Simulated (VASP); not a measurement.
# Be3Fe (Pm-3m) in VASP: further runs, part 2 of 2

VASP 6.6.1. Earlier steps stand in the parts before.

## (4) Single point, PBEsol+D3(BJ), collinear spin, ferromagnetic start

The input, INCAR:

```
SYSTEM = Be3Fe
  ALGO = Normal
  EDIFF = 1E-6
  ENCUT = 520
  GGA = PS
  ISIF = 2
  ISMEAR = -1
  ISPIN = 2
  IVDW = 12
  LASPH = .True.
  LCHARG = .False.
  LMAXMIX = 4
  LORBIT = 11
  LREAL = .False.
  LWAVE = .False.
  MAGMOM = 0.14 0.14 0.14 2.93
  NBANDS = 19
  NELM = 150
  NUPDOWN = 3.5
  PREC = Accurate
  SIGMA = 0.1
```

The input, KPOINTS:

```
k-points
0
Gamma
  8 8 8
  0 0 0
```

The input, POSCAR:

```
Be3Fe
1.0
    3.2390011100      0.0000000000      0.0000000000
    0.0000000000      3.2390011100      0.0000000000
    0.0000000000      0.0000000000      3.2390011100
Be Fe
3 1
Direct
    0.0000000000      0.5000000000      0.5000000000
    0.5000000000      0.0000000000      0.5000000000
    0.5000000000      0.5000000000      0.0000000000
    0.0000000000      0.0000000000      0.0000000000
```

Potentials or basis: VASP PAW PBE potentials, release 64 (Be, Fe).

Started as:

```bash
$ cat potpaw_PBE.64/Be/POTCAR potpaw_PBE.64/Fe/POTCAR > POTCAR
$ mpirun -np 1 vasp_std > vasp.out
```

OUTCAR:

```text
SYSTEM = Be3Fe
   EDIFF = 1E-6
   ENCUT = 520
   GGA = PS
   ISIF = 2
   ISMEAR = -1
   ISPIN = 2
   IVDW = 12
   LASPH = .True.
   LORBIT = 11
   LREAL = .False.
   NELM = 150
   NUPDOWN = 3.5
   PREC = Accurate
 IVDW          = 12

 ion  position               nearest neighbor table
   1  0.000  0.500  0.500-   2 2.29   3 2.29   4 2.29   3 2.29   4 2.29   2 2.29   4 2.29   4 2.29
                             2 2.29   3 2.29   3 2.29   2 2.29
   2  0.500  0.000  0.500-   1 2.29   3 2.29   4 2.29   3 2.29   4 2.29   1 2.29   3 2.29   3 2.29
                             1 2.29   4 2.29   4 2.29   1 2.29
   3  0.500  0.500  0.000-   1 2.29   2 2.29   4 2.29   1 2.29   2 2.29   2 2.29   4 2.29   2 2.29
                             1 2.29   4 2.29   1 2.29   4 2.29
   4  0.000  0.000  0.000-   1 2.29   2 2.29   3 2.29   1 2.29   2 2.29   1 2.29   3 2.29   1 2.29
                             2 2.29   3 2.29   2 2.29   3 2.29

  LATTYP: Found a simple cubic cell.
 ALAT       =     3.2390011100

  Lattice vectors:

 A1 = (   3.2390011100,   0.0000000000,   0.0000000000)
[... 1269 lines left out ...]
 E8    (eV) :    -0.6994

  FORCE on cell =-STRESS in cart. coord.  units (eV):
  Direction    XX          YY          ZZ          XY          YZ          ZX
  --------------------------------------------------------------------------------------
  -------------------------------------------------------------------------------------
  Total       1.02637     1.02637     1.02637     0.00000     0.00000    -0.00000
  in kB      48.39280    48.39280    48.39280     0.00000     0.00000    -0.00000
  external pressure =       48.39 kB  Pullay stress =        0.00 kB

 VOLUME and BASIS-vectors are now :
 -----------------------------------------------------------------------------
  energy-cutoff  :      520.00
  volume of cell :       33.98
      direct lattice vectors                 reciprocal lattice vectors
     3.239001110  0.000000000  0.000000000     0.308737159  0.000000000  0.000000000
     0.000000000  3.239001110  0.000000000     0.000000000  0.308737159  0.000000000
     0.000000000  0.000000000  3.239001110     0.000000000  0.000000000  0.308737159

 POSITION                                       TOTAL-FORCE (eV/Angst)
 -----------------------------------------------------------------------------------
      0.00000      1.61950      1.61950         0.000000      0.000000      0.000000
      1.61950      0.00000      1.61950         0.000000      0.000000      0.000000
      1.61950      1.61950      0.00000         0.000000      0.000000      0.000000
      0.00000      0.00000      0.00000         0.000000      0.000000      0.000000
 -----------------------------------------------------------------------------------
    total drift:                               -0.000000      0.000000      0.000000

  FREE ENERGIE OF THE ION-ELECTRON SYSTEM (eV)
  ---------------------------------------------------
  free  energy   TOTEN  =       -21.5787063166 eV

  energy  without entropy=      -21.5316018178  energy(sigma->0) =      -21.55515407

 total charge

# of ion       s       p       d       tot
------------------------------------------
    1        0.439   0.762   0.000   1.200
    2        0.439   0.762   0.000   1.200
    3        0.439   0.762   0.000   1.200
    4        0.491   0.688   6.231   7.409
--------------------------------------------------
tot          1.806   2.973   6.231  11.010

 magnetization (x)

# of ion       s       p       d       tot
------------------------------------------
    1       -0.002   0.117   0.000   0.115
    2       -0.002   0.117   0.000   0.115
    3       -0.002   0.117   0.000   0.115
    4        0.054   0.127   2.639   2.820
--------------------------------------------------
tot          0.047   0.479   2.639   3.165
```

OSZICAR:

```text
N       E                     dE             d eps       ncg     rms          rms(c)
DAV:   1     0.438405823468E+02    0.43841E+02   -0.57753E+03  2732   0.709E+02
DAV:   2    -0.220888342021E+02   -0.65929E+02   -0.57816E+02  2729   0.165E+02
DAV:   3    -0.253959760155E+02   -0.33071E+01   -0.31761E+01  3323   0.408E+01
DAV:   4    -0.254295918971E+02   -0.33616E-01   -0.33520E-01  3100   0.382E+00
DAV:   5    -0.254298088448E+02   -0.21695E-03   -0.21693E-03  3088   0.352E-01    0.204E+01
DAV:   6    -0.303936343462E+02   -0.49638E+01   -0.65972E+01  2971   0.116E+02    0.414E+01
DAV:   7    -0.202231402539E+02    0.10170E+02   -0.52393E+01  3247   0.793E+01    0.757E+00
DAV:   8    -0.204417488415E+02   -0.21861E+00   -0.71316E-01  3253   0.663E+00    0.261E+00
DAV:   9    -0.204196292773E+02    0.22120E-01   -0.27260E-02  3579   0.309E+00    0.167E+00
DAV:  10    -0.204040270124E+02    0.15602E-01   -0.19170E-02  3784   0.218E+00    0.671E-01
DAV:  11    -0.204031102183E+02    0.91679E-03   -0.16910E-03  2950   0.359E-01    0.429E-01
DAV:  12    -0.204028635376E+02    0.24668E-03   -0.37179E-04  3357   0.333E-01    0.180E-01
DAV:  13    -0.204028739155E+02   -0.10378E-04   -0.87609E-05  3112   0.805E-02    0.848E-02
DAV:  14    -0.204028651321E+02    0.87834E-05   -0.15127E-05  3179   0.803E-02    0.105E-02
DAV:  15    -0.204028653423E+02   -0.21019E-06   -0.25410E-06  2376   0.135E-02
   1 F= -.21578706E+02 E0= -.21555154E+02  d E =-.471045E-01  mag=     3.5000
```

It used 60 s of CPU time on 1 thread of AMD EPYC 7R13 Processor (Zen 3) (shared host).

Results:

- Free energy: -21.5787 eV
- Pressure: 4.8 GPa
- Net moment: 3.50 μB per cell
- Site moments: Be +0.12; Fe +2.82 μB
- Valence electrons inside the program's atomic spheres: Be 1.20; Fe 7.41
- Dispersion energy per atom: -0.294 eV

Caveat: the cell stands under pressure; the PAW data sets were made with another functional, which shifts forces and pressure a little; the total moment is fixed, so each spin has its own Fermi level.

## (5) Single point, PBEsol+D3(BJ), collinear spin, ferromagnetic start

INCAR, as its differences from that of step 4:

```diff
@@ -15,6 +15,6 @@
   LWAVE = .False.
-  MAGMOM = 0.14 0.14 0.14 2.93
+  MAGMOM = 0.22 0.22 0.22 3.24
   NBANDS = 19
   NELM = 150
-  NUPDOWN = 3.5
+  NUPDOWN = 4.2
   PREC = Accurate
```

KPOINTS is that of step 4.

POSCAR is that of step 4.

Started as:

```bash
$ cat potpaw_PBE.64/Be/POTCAR potpaw_PBE.64/Fe/POTCAR > POTCAR
$ mpirun -np 1 vasp_std > vasp.out
```

It used 68 s of CPU time on 1 thread of AMD EPYC 7R13 Processor (Zen 3), on a shared host.

Results (log left out):

| Item | Value |
| --- | --- |
| Free energy | -20.2420 eV |
| Pressure | 12.7 GPa |
| Net moment | 4.20 μB per cell |
| Site moments | Be +0.19; Fe +3.15 μB |
| Valence electrons inside the program's atomic spheres | Be 1.21; Fe 7.37 |
| Dispersion energy per atom | -0.294 eV |

Caveat: the cell stands under pressure; the PAW data sets were made with another functional, which shifts forces and pressure a little; the total moment is fixed, so each spin has its own Fermi level.

## (6) The runs side by side

| fixed moment (μB) | pressure (GPa) | moment (μB) |
| --- | --- | --- |
| 2.1 | -5.6 | 2.10 |
| 2.8 | -0.9 | 2.80 |
| 3.5 | 4.8 | 3.50 |
| 4.2 | 12.7 | 4.20 |

Alike in all rows: task single point; level PBEsol+D3(BJ); potentials or basis VASP PAW PBE potentials, release 64 (Be, Fe); spin collinear, ferromagnetic start; cell as given; k mesh 8 × 8 × 8; cutoff (eV) 520; smearing fermi-dirac 0.1 eV.

Caveats: the PAW data sets were made with another functional, which shifts forces and pressure a little; the total moment is fixed, so each spin has its own Fermi level; the cell stands under pressure (at least some runs); the cell stands under tension (at least some runs).

Absolute energies hang on the potentials; compare differences alone.
